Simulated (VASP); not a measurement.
# TePb with PBE + D3(BJ): from relaxation to properties, part 3 of 4

What structure and properties does PBE + D3(BJ) give TePb, and how near are they to the measured ones? Left out of this account: 1 further run (dielectric: a response that the mesh can't converge at so small a gap). The start is a cell from a database of measured crystal structures.

VASP 6.6.1; PBE with D3(BJ); plane waves and PAW (Te, Pb_d).

So far, gap on the k-mesh (eV): step 2 (full relaxation (PBE + D3(BJ))) 1.21. The relaxed cell has a = 6.468 Å (conventional setting).

## 5. Density of states (PBE + D3(BJ))

A density of states needs more k-points than a total energy; ISMEAR = -5 takes tetrahedra, and LORBIT projects the states on the PAW spheres. The mesh is finer than in the run before.

Input file INCAR:

```
SYSTEM = TePb
PREC = Accurate
ENCUT = 400
EDIFF = 1E-06
NELM = 100
ISMEAR = -5
SIGMA = 0.05
LREAL = .FALSE.
ALGO = Normal
GGA = PE
IVDW = 12
NBANDS = 22
LORBIT = 11
LWAVE = .FALSE.
LCHARG = .FALSE.
KPAR = 2
NEDOS = 2001
```

Input file POSCAR:

```
TePb
1.0
    0.0000000000      3.2338598428      3.2338598428
    3.2338598428      0.0000000000      3.2338598428
    3.2338598428      3.2338598428      0.0000000000
Te Pb
1 1
Direct
    0.5000000000      0.5000000000      0.5000000000
    0.0000000000      0.0000000000      0.0000000000
```

Input file KPOINTS:

```
Automatic mesh
0
Gamma
8 8 8
0 0 0
```

Potentials, in the order of the species: Te and Pb_d (PBE family, release 64).

Started as:

```console
mpirun -np 2 vasp_std
```

The log of the run:

```text
[... set-up lines as in an earlier step ...]
 entering main loop
       N       E                     dE             d eps       ncg     rms          rms(c)
DAV:   1     0.149425677569E+03    0.14943E+03   -0.75847E+03  1300   0.721E+02
DAV:   2     0.336366895292E+01   -0.14606E+03   -0.13913E+03  1366   0.231E+02
DAV:   3    -0.731640452614E+01   -0.10680E+02   -0.10607E+02  1626   0.689E+01
DAV:   4    -0.761145426569E+01   -0.29505E+00   -0.29492E+00  1538   0.124E+01
DAV:   5    -0.762595348327E+01   -0.14499E-01   -0.14499E-01  1856   0.264E+00    0.329E+00
DAV:   6    -0.750500264410E+01    0.12095E+00   -0.21342E-01  1892   0.277E+00    0.199E+00
DAV:   7    -0.750168430646E+01    0.33183E-02   -0.75221E-02  1662   0.108E+00    0.933E-01
DAV:   8    -0.750379044941E+01   -0.21061E-02   -0.96071E-03  1630   0.829E-01    0.205E-01
DAV:   9    -0.750349688109E+01    0.29357E-03   -0.13595E-03  1960   0.350E-01    0.837E-02
DAV:  10    -0.750355014488E+01   -0.53264E-04   -0.13881E-04  1480   0.621E-02    0.204E-02
DAV:  11    -0.750355364244E+01   -0.34976E-05   -0.41864E-05  1786   0.508E-02    0.156E-02
DAV:  12    -0.750355299175E+01    0.65069E-06   -0.43318E-06  1474   0.101E-02
   1 F= -.83060073E+01 E0= -.83060073E+01  d E =0.000000E+00
```

Elapsed: 12 s, on 2 MPI ranks of Intel Xeon 6975P-C (Granite Rapids), shared host; peak memory 0.36 GiB; 23 s of CPU time.

From OUTCAR (step 5):

```text
   k-points           NKPTS =     29   k-points in BZ     NKDIM =     29   number of bands    NBANDS=     22

   NELECT =      20.0000    total number of electrons

 E-fermi :   5.6006

 k-point     1 :       0.0000    0.0000    0.0000
  band No.  band energies     occupation
    ...
      6      -6.4062      2.00000
      7      -0.0109      2.00000
      8       4.2537      2.00000
      9       4.2537      2.00000
     10       4.2537      2.00000
     11       9.6658      0.00000
     12       9.6658      0.00000
     13       9.6658      0.00000
     14      11.3927      0.00000
     15      11.3927      0.00000
    ...

 Edisp (eV)   -0.80245

  Total      -0.00946    -0.00946    -0.00946     0.00000     0.00000    -0.00000
  in kB      -0.22410    -0.22410    -0.22410     0.00000     0.00000    -0.00000
  external pressure =       -0.22 kB  Pullay stress =        0.00 kB

 POSITION                                       TOTAL-FORCE (eV/Angst)
 -----------------------------------------------------------------------------------
      3.23386      3.23386      3.23386        -0.000000      0.000000     -0.000000
      0.00000      0.00000      0.00000         0.000000     -0.000000      0.000000
 -----------------------------------------------------------------------------------
    total drift:                               -0.000000      0.000000      0.000000

  FREE ENERGIE OF THE ION-ELECTRON SYSTEM (eV)
  ---------------------------------------------------
  free  energy   TOTEN  =        -8.3060072723 eV

  energy  without entropy=       -8.3060072723  energy(sigma->0) =       -8.30600727

[... 6 parts as in an earlier step ...]

[... 10 further parts left out ...]
```

This step gave:

```yaml
irreducible_k_points: 29
free_energy_toten: -8.306 eV
fermi_energy: 5.601 eV
pressure: -0.02241 GPa
valence_top_at_k: 0.5, 0, 0
conduction_bottom_at_k: 0.5, 0, 0
least_direct_gap_at_k: 0.5, 0, 0
gap_on_the_k_mesh: 0.7409 eV
least_direct_gap_on_the_k_mesh: 0.7409 eV
```

The density of states has structure finer than the step of the table below, so its rows give means over 1 eV, whole bins alone (the curve runs from -12.0 to 7.57 eV). Peaks (eV: height): total -10.3: 3.21, -8.0: 2.99, -1.3: 2.17, -0.6: 2.44; Te p -1.3: 0.805, -0.6: 0.869, 4.3: 0.356; Pb p -2.7: 0.236, 1.7: 0.664; Pb s -8.0: 1.79, -0.6: 0.25; Te s -10.3: 2.03.

States under -12.0 eV and over 7.6 eV are left out. Table of density of states by energy, zero at the valence-band top; means over each step; values in states/eV/cell:

```
energy (eV)    total     Te p     Pb p     Pb s     Te s     Te d
        -11     1.08  0.00271   0.0112   0.0862    0.591   4.6e-5
        -10    0.776   6.7e-4  0.00716   0.0216    0.489   7.8e-5
         -9  0.00442   2.2e-4   5.8e-6  0.00248   1.3e-4        0
         -8     1.45   0.0490  0.00331    0.838   0.0916  0.00264
         -7    0.470   0.0137  0.00209    0.243   0.0855   5.4e-4
         -6   0.0739  0.00160   3.6e-4   0.0371   0.0196        0
         -5   6.8e-5   1.6e-5   7.8e-6        0        0        0
         -4    0.489    0.117   0.0613  0.00457  0.00152   6.7e-4
         -3     1.35    0.375    0.162   0.0136  0.00643  0.00270
         -2     1.93    0.631    0.194   0.0344   0.0105  0.00474
         -1     1.99    0.728    0.122    0.128   0.0132  0.00576
          0    0.231   0.0810   0.0105   0.0287  0.00218   7.0e-4
          1    0.216   0.0160   0.0584  0.00275   0.0156  0.00417
          2     1.67    0.145    0.525   0.0189   0.0651   0.0411
          3     1.49    0.206    0.405   0.0194   0.0237   0.0447
          4     1.63    0.292    0.366   0.0135  0.00646   0.0573
          5     1.44    0.261    0.296   0.0109  0.00729   0.0504
          6     1.23    0.115    0.197  0.00293  0.00483   0.0613
          7    0.938   0.0260   0.0726   9.3e-4  0.00347   0.0799
```

The gap on this mesh is 0.74 eV. In the top eV of the valence band the largest shares in the PAW spheres are Te p 36 %, Pb s 10 % and Pb p 5 %; in the lowest eV of the conduction band, Pb p 29 %, Te p 7 % and Te s 6 %. The rest lies in smaller channels or between the spheres.

## 6. Zone-centre phonons (PBE + D3(BJ))

Zone-centre modes test whether the atoms sit at a minimum within this cell. IBRION = 6 takes the force constants from differences of forces between displaced cells, so the forces must be tight.

Input file INCAR:

```
SYSTEM = TePb
PREC = Accurate
ENCUT = 400
EDIFF = 1E-08
NELM = 100
ISMEAR = 0
SIGMA = 0.05
LREAL = .FALSE.
ALGO = Normal
GGA = PE
IVDW = 12
NBANDS = 16
LORBIT = 11
LWAVE = .FALSE.
LCHARG = .FALSE.
KPAR = 2
IBRION = 6
NFREE = 2
POTIM = 0.015
ISIF = 2
NSW = 1
```

POSCAR is that of step 5.

Input file KPOINTS:

```
Automatic mesh
0
Gamma
12 12 12
0 0 0
```

Started as:

```console
mpirun -np 2 vasp_std
```

The log of the run:

```text
[... set-up lines as in an earlier step ...]
 entering main loop
       N       E                     dE             d eps       ncg     rms          rms(c)
DAV:   1     0.135356173599E+03    0.13536E+03   -0.80204E+03  2320   0.992E+02
DAV:   2     0.102198230435E+01   -0.13433E+03   -0.13124E+03  2520   0.280E+02
DAV:   3    -0.741960169124E+01   -0.84416E+01   -0.84197E+01  2968   0.762E+01
DAV:   4    -0.761806140265E+01   -0.19846E+00   -0.19842E+00  3032   0.144E+01
DAV:   5    -0.762588849490E+01   -0.78271E-02   -0.78269E-02  3200   0.230E+00    0.331E+00
DAV:   6    -0.750521982980E+01    0.12067E+00   -0.28027E-01  3280   0.381E+00    0.205E+00
DAV:   7    -0.750191511756E+01    0.33047E-02   -0.84658E-02  3072   0.147E+00    0.918E-01
DAV:   8    -0.750376980543E+01   -0.18547E-02   -0.97055E-03  2872   0.102E+00    0.126E-01
DAV:   9    -0.750368755064E+01    0.82255E-04   -0.10858E-03  3584   0.354E-01    0.510E-02
DAV:  10    -0.750373088627E+01   -0.43336E-04   -0.12905E-04  2760   0.815E-02    0.191E-02
DAV:  11    -0.750373735016E+01   -0.64639E-05   -0.19221E-05  3256   0.324E-02    0.928E-03
DAV:  12    -0.750373754643E+01   -0.19626E-06   -0.93669E-07  2816   0.108E-02    0.596E-03
DAV:  13    -0.750373731542E+01    0.23101E-06   -0.32229E-07  3040   0.430E-03    0.143E-03
DAV:  14    -0.750373736096E+01   -0.45538E-07   -0.91561E-08  2856   0.271E-03    0.140E-03
DAV:  15    -0.750373738255E+01   -0.21593E-07   -0.88066E-09  2176   0.882E-04    0.737E-04
DAV:  16    -0.750373740347E+01   -0.20920E-07   -0.37738E-09  1520   0.442E-04    0.273E-05
DAV:  17    -0.750373740454E+01   -0.10652E-08   -0.39706E-10  1568   0.175E-04
   1 F= -.83061917E+01 E0= -.83061917E+01  d E =-.134587E-11
 Found     2 degrees of freedom:
 Finite differences POTIM= 0.01500 DOF=   2
 bond charge predicted
       N       E                     dE             d eps       ncg     rms          rms(c)
DAV:   1    -0.750338894808E+01    0.34846E-03   -0.10867E-01  5312   0.118E+00    0.561E-02
DAV:   2    -0.750366473481E+01   -0.27579E-03   -0.28419E-03  6392   0.284E-01    0.195E-02
DAV:   3    -0.750366241751E+01    0.23173E-05   -0.48477E-05  7032   0.438E-02    0.130E-02
DAV:   4    -0.750366289375E+01   -0.47625E-06   -0.91671E-06  6808   0.167E-02    0.452E-03
DAV:   5    -0.750366303084E+01   -0.13709E-06   -0.12240E-06  6136   0.546E-03    0.580E-03
DAV:   6    -0.750366303954E+01   -0.86941E-08   -0.77369E-08  7640   0.166E-03
   2 F= -.83061195E+01 E0= -.83061195E+01  d E =-.575091E-11
[...]
3 F= -.83061194E+01 E0= -.83061194E+01  d E =-.697652E-19
[...]
4 F= -.83061172E+01 E0= -.83061172E+01  d E =-.117691E-18
 Finite differences progress:
  Degree of freedom:   2/  2
  Displacement:        1/  2
  Total:               3/  4
 bond charge predicted
       N       E                     dE             d eps       ncg     rms          rms(c)
DAV:   1    -0.749208141298E+01    0.11579E-01   -0.47895E+00  6680   0.120E+01    0.177E-01
DAV:   2    -0.750367429554E+01   -0.11593E-01   -0.11911E-01  8024   0.296E+00    0.793E-02
DAV:   3    -0.750366951616E+01    0.47794E-05   -0.77599E-04  7528   0.254E-01    0.516E-02
DAV:   4    -0.750365639550E+01    0.13121E-04   -0.18519E-04  7040   0.199E-01    0.152E-02
DAV:   5    -0.750366172674E+01   -0.53312E-05   -0.13708E-05  7816   0.379E-02    0.620E-03
DAV:   6    -0.750366091210E+01    0.81464E-06   -0.16708E-06  7072   0.200E-02    0.220E-03
DAV:   7    -0.750366081452E+01    0.97583E-07   -0.24635E-07  7152   0.654E-03    0.463E-04
DAV:   8    -0.750366079113E+01    0.23391E-07   -0.10254E-08  4232   0.145E-03    0.140E-04
DAV:   9    -0.750366079772E+01   -0.65888E-08   -0.24646E-09  3712   0.449E-04
   5 F= -.83061172E+01 E0= -.83061172E+01  d E =-.115866E-18
 Finite differences progress:
  Degree of freedom:   2/  2
  Displacement:        2/  2
  Total:               4/  4
```

The job ended after 2.1 min (2 MPI ranks; peak memory 0.66 GiB; 4.3 min of CPU time).

Parts of OUTCAR (step 6):

```text
   k-points           NKPTS =     72   k-points in BZ     NKDIM =     72   number of bands    NBANDS=     16

   NELECT =      20.0000    total number of electrons

 Edisp (eV)   -0.80246

 E-fermi :   5.8821

 k-point     1 :       0.0000    0.0000    0.0000
  band No.  band energies     occupation
    ...
      6      -6.4061      2.00000
      7      -0.0103      2.00000
      8       4.2536      2.00000
      9       4.2541      2.00000
     10       4.2541      2.00000
     11       9.6647      0.00000
     12       9.6647      0.00000
     13       9.6664      0.00000
     14      11.3929      0.00000
     15      11.3940      0.00000
    ...

 Edisp (eV)   -0.80246

  Total      -0.00415    -0.00749    -0.00749    -0.00000     0.00000     0.00000
  in kB      -0.09827    -0.17751    -0.17751    -0.00000     0.00000     0.00000
  external pressure =       -0.15 kB  Pullay stress =        0.00 kB

 POSITION                                       TOTAL-FORCE (eV/Angst)
 -----------------------------------------------------------------------------------
      3.23386      3.23386      3.23386        -0.010005      0.000000      0.000000
     -0.01500      0.00000      0.00000         0.010005      0.000000      0.000000
 -----------------------------------------------------------------------------------
    total drift:                                0.000167     -0.000001     -0.000001

  FREE ENERGIE OF THE ION-ELECTRON SYSTEM (eV)
  ---------------------------------------------------
  free  energy   TOTEN  =        -8.3061172089 eV

  energy  without entropy=       -8.3061172089  energy(sigma->0) =       -8.30611721

 Eigenvectors and eigenvalues of the dynamical matrix
 ----------------------------------------------------

   1 f  =    1.432557 THz     9.001022 2PiTHz   47.784963 cm-1     5.924578 meV
             X         Y         Z           dx          dy          dz
      3.233860  3.233860  3.233860     0.000000    0.785026    0.000000
      0.000000  0.000000  0.000000     0.000000   -0.619463    0.000000

   2 f  =    1.432557 THz     9.001022 2PiTHz   47.784963 cm-1     5.924578 meV
             X         Y         Z           dx          dy          dz
      3.233860  3.233860  3.233860     0.785026    0.000000    0.000000
      0.000000  0.000000  0.000000    -0.619463    0.000000    0.000000

   3 f  =    1.432557 THz     9.001022 2PiTHz   47.784963 cm-1     5.924578 meV
             X         Y         Z           dx          dy          dz
      3.233860  3.233860  3.233860     0.000000    0.000000    0.785026
      0.000000  0.000000  0.000000     0.000000    0.000000   -0.619463

   4 f/i=    0.003848 THz     0.024178 2PiTHz    0.128360 cm-1     0.015915 meV
             X         Y         Z           dx          dy          dz
      3.233860  3.233860  3.233860    -0.619463    0.000000    0.000000
      0.000000  0.000000  0.000000    -0.785026    0.000000    0.000000

   5 f/i=    0.003848 THz     0.024178 2PiTHz    0.128360 cm-1     0.015915 meV
             X         Y         Z           dx          dy          dz
      3.233860  3.233860  3.233860     0.000000   -0.619463    0.000000
      0.000000  0.000000  0.000000     0.000000   -0.785026    0.000000

   6 f/i=    0.003848 THz     0.024178 2PiTHz    0.128360 cm-1     0.015915 meV
             X         Y         Z           dx          dy          dz
      3.233860  3.233860  3.233860     0.000000    0.000000   -0.619463
      0.000000  0.000000  0.000000     0.000000    0.000000   -0.785026

 ELASTIC MODULI CONTR FROM IONIC RELAXATION (kBar)
 Direction    XX          YY          ZZ          XY          YZ          ZX
 --------------------------------------------------------------------------------
 XX           0.0000      0.0000      0.0000      0.0000      0.0000      0.0000
 YY           0.0000      0.0000      0.0000      0.0000      0.0000      0.0000
 ZZ           0.0000      0.0000      0.0000      0.0000      0.0000      0.0000
 XY           0.0000      0.0000      0.0000      0.0000      0.0000      0.0000
 YZ           0.0000      0.0000      0.0000      0.0000      0.0000      0.0000
 ZX           0.0000      0.0000      0.0000      0.0000      0.0000      0.0000
 --------------------------------------------------------------------------------

[... 6 parts as in an earlier step ...]

[... 10 further parts left out ...]
```

CONTCAR:

```
TePb
   1.00000000000000
     0.0000000000000000    3.2338598427999998    3.2338598427999998
     3.2338598427999998    0.0000000000000000    3.2338598427999998
     3.2338598427999998    3.2338598427999998    0.0000000000000000
  Te              Pb
     1     1
Direct
     0.5000000000000000    0.5000000000000000    0.5000000000000000
     0.0023192099734001   -0.0023192099734001   -0.0023192099734001
```

The last energy, forces, stress and levels in OUTCAR belong to the last displaced cell, not to the cell of POSCAR.

This step gave:

```
bands                     : 16
irreducible k-points      : 72
pressure of the cell      : -0.01735 GPa
largest force of the cell : 0 eV/Å
```

Transverse limit, no LO-TO splitting. Modes at Γ, with each element's share of the kinetic energy:

```
mode  frequency (cm⁻¹)  symmetry  Te %  Pb %
   1              -0.1  acoustic    38    62
   2              -0.1  acoustic    38    62
   3              -0.1  acoustic    38    62
   4              47.8       T1u    62    38
   5              47.8       T1u    62    38
   6              47.8       T1u    62    38
```

Displacements in mode 4 (47.8 cm⁻¹), the largest set to 1:
```
Te1  0.00  0.00  1.00
Pb2  0.00  0.00 -0.62
```

The three acoustic modes lie within 0.1 cm⁻¹ of zero, and all others are real. By the characters of their eigenvectors the optical modes sort into (cm⁻¹) infrared active: T1u 48.

[end of part 3 of 4]

[Lines on the potential files, build, host, timing and source positions are cut from VASP's logs without a mark.]

[Logs are printed without paths, hosts, clocks, repeated set-up lines and the standing remarks that a program may print on its own settings, such as how far it seeks lower states.]

[Hosts, paths, dates, database ids (printed as entryN), source tags and the programs' standing remarks are cut or masked in the printed files.]

[A measured line is paired with the nearest computed mode of its activity, which favours agreement.]

[In band tables of VASP the shares of atoms and orbitals are scaled to a sum of 1 inside the atoms' spheres.]
